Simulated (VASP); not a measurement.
# AsIr (Fm-3m) in VASP: single point with PBE

Aim: the single point of AsIr with PBE.

All numbers are computed with VASP 6.6.1; they aren't measurements. Logs are shortened: lines on timing, memory, paths and dates and some standing lists are left out, and cuts for length are marked.

**1. The cell of the first run**

The structure is cubic, space group Fm-3m (No. 225). Conventional cell: a = 5.833 Å, b = 5.833 Å, c = 5.833 Å, α = 90.00°, β = 90.00°, γ = 90.00°. Within 3.8 Å of Ir (site symmetry m-3m) lie 6 As at 2.92 Å. Within 3.8 Å of As (site symmetry m-3m) lie 6 Ir at 2.92 Å.

**2. Single point, PBE**

The input, INCAR:

```
ALGO     = Normal         # electronic algorithm
EDIFF    = 1E-6           # SCF threshold, eV
ENCUT    = 520            # plane-wave cutoff, eV
GGA      = PE             # functional
ISIF     = 2              # what is computed and relaxed
ISMEAR   = 0              # smearing method
LASPH    = T              # aspherical terms in the spheres
LCHARG   = F              # write CHGCAR
LREAL    = F              # projectors in reciprocal space
LWAVE    = F              # write WAVECAR
NBANDS   = 14             # bands
NELM     = 100            # most SCF steps
PREC     = Accurate       # precision mode
SIGMA    = 0.1            # smearing width, eV
```

The input, KPOINTS:

```
k-points
0
Gamma
  6 6 6
```

The input, POSCAR:

```
AsIr
1.0
    0.0000000000      2.9163001213      2.9163001213
    2.9163001213      0.0000000000      2.9163001213
    2.9163001213      2.9163001213      0.0000000000
Ir As
1 1
Direct
    0.0000000000      0.0000000000      0.0000000000
    0.5000000000      0.5000000000      0.5000000000
```

Potentials or basis: VASP PAW PBE potentials, release 64 (Ir, As).

Run with:

```console
$ cat potpaw_PBE.64/Ir/POTCAR potpaw_PBE.64/As/POTCAR > POTCAR
$ mpirun -np 1 vasp_std > vasp.out
```

OUTCAR:

```text
EDIFF = 1E-6
   ENCUT = 520
   GGA = PE
   ISIF = 2
   ISMEAR = 0
   LASPH = T
   LREAL = F
   NELM = 100
   PREC = Accurate

 ion  position               nearest neighbor table
   1  0.000  0.000  0.000-   2 2.92   2 2.92   2 2.92   2 2.92   2 2.92   2 2.92
   2  0.500  0.500  0.500-   1 2.92   1 2.92   1 2.92   1 2.92   1 2.92   1 2.92

  LATTYP: Found a face centered cubic cell.
 ALAT       =     5.8326002426

  Lattice vectors:

 A1 = (   0.0000000000,   2.9163001213,   2.9163001213)
 A2 = (   2.9163001213,   0.0000000000,   2.9163001213)
 A3 = (   2.9163001213,   2.9163001213,   0.0000000000)

Analysis of symmetry for initial positions (statically):
=====================================================================
 Subroutine PRICEL returns:
 Original cell was already a primitive cell.

 Routine SETGRP: Setting up the symmetry group for a
 face centered cubic supercell.

 Subroutine GETGRP returns: Found 48 space group operations
 (whereof 48 operations were pure point group operations)
 out of a pool of 48 trial point group operations.

The static configuration has the point symmetry O_h .

Analysis of symmetry for dynamics (positions and initial velocities):
=====================================================================
 Subroutine PRICEL returns:
 Original cell was already a primitive cell.

 Routine SETGRP: Setting up the symmetry group for a
 face centered cubic supercell.

 Subroutine GETGRP returns: Found 48 space group operations
 (whereof 48 operations were pure point group operations)
 out of a pool of 48 trial point group operations.

The dynamic configuration has the point symmetry O_h .

 Subroutine INISYM returns: Found 48 space group operations
 (whereof 48 operations are pure point group operations),
 and found     1 'primitive' translations

----------------------------------------------------------------------------------------

                                     Primitive cell

  volume of cell :      49.6051

  direct lattice vectors                    reciprocal lattice vectors
     0.000000000  2.916300121  2.916300121    -0.171450118  0.171450118  0.171450118
     2.916300121  0.000000000  2.916300121     0.171450118 -0.171450118  0.171450118
     2.916300121  2.916300121  0.000000000     0.171450118  0.171450118 -0.171450118

  length of vectors
     4.124271183  4.124271183  4.124271183     0.296960315  0.296960315  0.296960315

  position of ions in fractional coordinates (direct lattice)
     0.000000000  0.000000000  0.000000000
     0.500000000  0.500000000  0.500000000

  ion indices of the primitive-cell ions
   primitive index   ion index
                 1           1
                 2           2

----------------------------------------------------------------------------------------

 KPOINTS: k-points

Automatic generation of k-mesh.
 Grid dimensions read from file:
 generate k-points for:    6    6    6

 Generating k-lattice:

  Cartesian coordinates                     Fractional coordinates (reciprocal lattice)
    -0.028575020  0.028575020  0.028575020     0.166666667  0.000000000  0.000000000
     0.028575020 -0.028575020  0.028575020     0.000000000  0.166666667  0.000000000
     0.028575020  0.028575020 -0.028575020     0.000000000  0.000000000  0.166666667

  Length of vectors
     0.049493386  0.049493386  0.049493386

  Shift w.r.t. Gamma in fractional coordinates (k-lattice)
     0.000000000  0.000000000  0.000000000

 Subroutine IBZKPT returns following result:
 ===========================================

 Found     16 irreducible k-points:

 Following reciprocal coordinates:
            Coordinates               Weight
  0.000000  0.000000  0.000000      1.000000
  0.166667  0.000000  0.000000      8.000000
  0.333333  0.000000  0.000000      8.000000
  0.500000  0.000000  0.000000      4.000000
  0.166667  0.166667  0.000000      6.000000
  0.333333  0.166667  0.000000     24.000000
[... 8 lines left out ...]
 -0.333333  0.333333  0.166667     24.000000
 -0.333333  0.500000  0.166667     12.000000
   k-points           NKPTS =     16   k-points in BZ     NKDIM =     16   number of bands    NBANDS=     14
   number of dos      NEDOS =    301   number of ions     NIONS =      2
   total plane-waves  NPLWV =  32768
   dimension x,y,z NGX =    32 NGY =   32 NGZ =   32
   dimension x,y,z NGXF=    64 NGYF=   64 NGZF=   64
   ions per type =               1   1
   NGX,Y,Z   is equivalent  to a cutoff of  12.90, 12.90, 12.90 a.u.
   NGXF,Y,Z  is equivalent  to a cutoff of  25.80, 25.80, 25.80 a.u.
 SYSTEM =  unknown system
   PREC   = accura    normal or accurate (medium, high low for compatibility)
   ISTART =      0    job   : 0-new  1-cont  2-samecut
   ICHARG =      2    charge: 1-file 2-atom 10-const
   ISPIN  =      1    spin polarized calculation?
   LNONCOLLINEAR =      F non collinear calculations
   LSORBIT =      F    spin-orbit coupling
   LASPH  =      T    aspherical Exc in radial PAW
   ENCUT  =  520.0 eV  38.22 Ry    6.18 a.u.   7.67  7.67  7.67*2*pi/ulx,y,z
   NELM   =    100;   NELMIN=  2; NELMDL= -5     # of ELM steps
   EDIFF  = 0.1E-05   stopping-criterion for ELM
   LREAL  =      F    real-space projection
   EDIFFG = 0.1E-04   stopping-criterion for IOM
   NSW    =      0    number of steps for IOM
   IBRION =     -1    ionic relax: 0-MD 1-quasi-New 2-CG
   NFREE  =      0    steps in history (QN), initial steepest desc. (CG)
   ISIF   =      2    stress and relaxation
   ISYM   =      2    0-nonsym 1-usesym 2-fastsym
   POTIM  = 0.5000    time-step for ionic-motion
   TEBEG  =    0.0;   TEEND  =   0.0 temperature during run
   PSTRESS=    0.0 pullay stress
   NELECT =      14.0000    total number of electrons
   NUPDOWN=      -1.0000    fix difference up-down
   EMIN   =  10.00;   EMAX   =-10.00  energy-range for DOS
   EFERMI =   0.00;   METHOD = LEGACY
   ISMEAR =     0;   SIGMA  =   0.10  broadening in eV -4-tet -1-fermi 0-gaus
   EFERMI_NEDOS =   21; number of points for ismear=-14 and -15
   IALGO  =     38    algorithm
   IMIX   =      4    mixing-type and parameters
     AMIX     =   0.40;   BMIX     =  1.00
     AMIX_MAG =   1.60;   BMIX_MAG =  1.00
  volume/ion in A,a.u.               =      24.80       167.38
  Fermi-wavevector in a.u.,A,eV,Ry     =   1.073846  2.029274 15.689490  1.153145
  Thomas-Fermi vector in A             =   2.209657
   LORBIT       =      0    0 simple, 1 ext, 2 COOP (PROOUT), +10 PAW based schemes
   GGA     = PE    functional components
   LHFCALC =     F    Hartree Fock is set to
   AEXX    =    0.0000 exact exchange contribution
   IVDW    =     0    specifies the selected vdW correction
   LEPSILON=     F    determine dielectric tensor
   LRPA    =     F    only Hartree local field effects (RPA)
 non-spin polarized calculation
 Gauss-broadening in eV      SIGMA  =   0.10
  energy-cutoff  :      520.00
  volume of cell :       49.61
 maximum number of plane-waves:      1363
 NGX is ok and might be reduce to    32
   NGX = 15   NGY = 15   NGZ = 15

 number of electron      14.0000000 magnetization

 Free energy of the ion-electron system (eV)
  ---------------------------------------------------
  ext. energy  EPLUGINS =         0.00000000
  ---------------------------------------------------
  free energy    TOTEN  =       -11.19523947 eV

  energy without entropy =      -11.18555797  energy(sigma->0) =      -11.19039872

 E-fermi :   2.9525     XC(G=0): -10.0741

 val. band max:        2.8713336031   @ k =  -0.3333   0.5000   0.1667
 cond. band min:       3.0035360104   @ k =   0.5000   0.5000   0.0000
 fundamental gap:      0.1322024073
 Fermi energy:         2.9524700147

 k-point     1 :       0.0000    0.0000    0.0000
  band No.  band energies     occupation
      1      -8.0989      2.00000
      2       1.8576      2.00000
      3       1.8576      2.00000
      4       1.8758      2.00000
      5       1.8758      2.00000
      6       1.8758      2.00000
      7       3.6316      0.00000
      8       3.6316      0.00000
      9       3.6316      0.00000
     10       4.6074      0.00000
     11      13.1538      0.00000
     12      13.9839      0.00000
     13      13.9839      0.00000
     14      13.9839      0.00000

 k-point     2 :       0.1667    0.0000    0.0000
  band No.  band energies     occupation
      1      -7.8582      2.00000
      2       1.0095      2.00000
      3       1.2357      2.00000
      4       1.2357      2.00000
      5       2.0236      2.00000
      6       2.0236      2.00000
      7       2.5544      2.00000
      8       4.5160      0.00000
      9       4.5160      0.00000
     10       6.6264      0.00000
     11      11.3457      0.00000
     12      12.5698      0.00000
     13      12.5698      0.00000
     14      13.7262      0.00000

 k-point     3 :       0.3333    0.0000    0.0000
  band No.  band energies     occupation
      1      -7.2737      2.00000
      2      -0.8526      2.00000
      3       0.5321      2.00000
      4       0.5321      2.00000
      5       2.3549      2.00000
      6       2.3549      2.00000
      7       2.6460      1.99999
      8       5.8737      0.00000
      9       5.8737      0.00000
     10       7.6752      0.00000
     11      10.2573      0.00000
     12      10.5446      0.00000
     13      10.5446      0.00000
     14      14.3745      0.00000
[... 188 lines left out ...]
 k-point    15 :      -0.3333    0.3333    0.1667
  band No.  band energies     occupation
      1      -6.8551      2.00000
      2      -0.7170      2.00000
      3       0.3725      2.00000
      4       0.5061      2.00000
      5       2.4701      2.00000
      6       2.5076      2.00000
      7       2.7367      1.99772
      8       3.8592      0.00000
      9       4.0501      0.00000
     10       8.1861      0.00000
     11       9.5148      0.00000
     12      11.9798      0.00000
     13      12.0248      0.00000
     14      15.3171      0.00000

 k-point    16 :      -0.3333    0.5000    0.1667
  band No.  band energies     occupation
      1      -6.8775      2.00000
      2       0.2107      2.00000
      3       0.2518      2.00000
      4       0.6992      2.00000
      5       2.6437      1.99999
      6       2.6975      1.99969
      7       2.7708      1.98980
      8       2.8713      1.74880
      9       3.0090      0.42400
     10       6.6649      0.00000
     11      11.3845      0.00000
     12      11.9507      0.00000
     13      12.6345      0.00000
     14      16.0224      0.00000

------------------------ aborting loop because EDIFF is reached ----------------------------------------

  FORCE on cell =-STRESS in cart. coord.  units (eV):
  Direction    XX          YY          ZZ          XY          YZ          ZX
  --------------------------------------------------------------------------------------
  -------------------------------------------------------------------------------------
  Total       -7.7601642     -7.7601642     -7.7601642      0.0000000     -0.0000000     -0.0000000
  in kB     -250.6425795   -250.6425795   -250.6425795      0.0000000     -0.0000000     -0.0000000
  external PRESSURE =    -250.6425795 kB  Pullay stress =       0.0000000 kB

 VOLUME and BASIS-vectors are now :
 -----------------------------------------------------------------------------
  energy-cutoff  :      520.00
  volume of cell :       49.61
      direct lattice vectors                 reciprocal lattice vectors
     0.000000000  2.916300121  2.916300121    -0.171450118  0.171450118  0.171450118
     2.916300121  0.000000000  2.916300121     0.171450118 -0.171450118  0.171450118
     2.916300121  2.916300121  0.000000000     0.171450118  0.171450118 -0.171450118

 POSITION                                       TOTAL-FORCE (eV/Angst)
 -----------------------------------------------------------------------------------
      0.00000      0.00000      0.00000        -0.000000     -0.000000     -0.000000
      2.91630      2.91630      2.91630         0.000000      0.000000      0.000000
 -----------------------------------------------------------------------------------
    total drift:                                0.000000     -0.000000     -0.000000

  FREE ENERGIE OF THE ION-ELECTRON SYSTEM (eV)
  ---------------------------------------------------
  free  energy   TOTEN  =       -11.1952394723 eV

  energy  without entropy=      -11.1855579714  energy(sigma->0) =      -11.19039872
```

Wall time 5.1 s (1 thread of AMD EPYC 9R45 (Zen 5), shared host); peak memory 0.15 GiB.

What came out:

- Free energy: -11.1952 eV
- Pressure: -25.1 GPa
- Band gap on the k mesh: zero (band 7 reaches 3.63 eV, above the bottom of band 8 at 2.77 eV)

Caveat: spin-orbit coupling is left out, which moves the levels of the heavy elements.
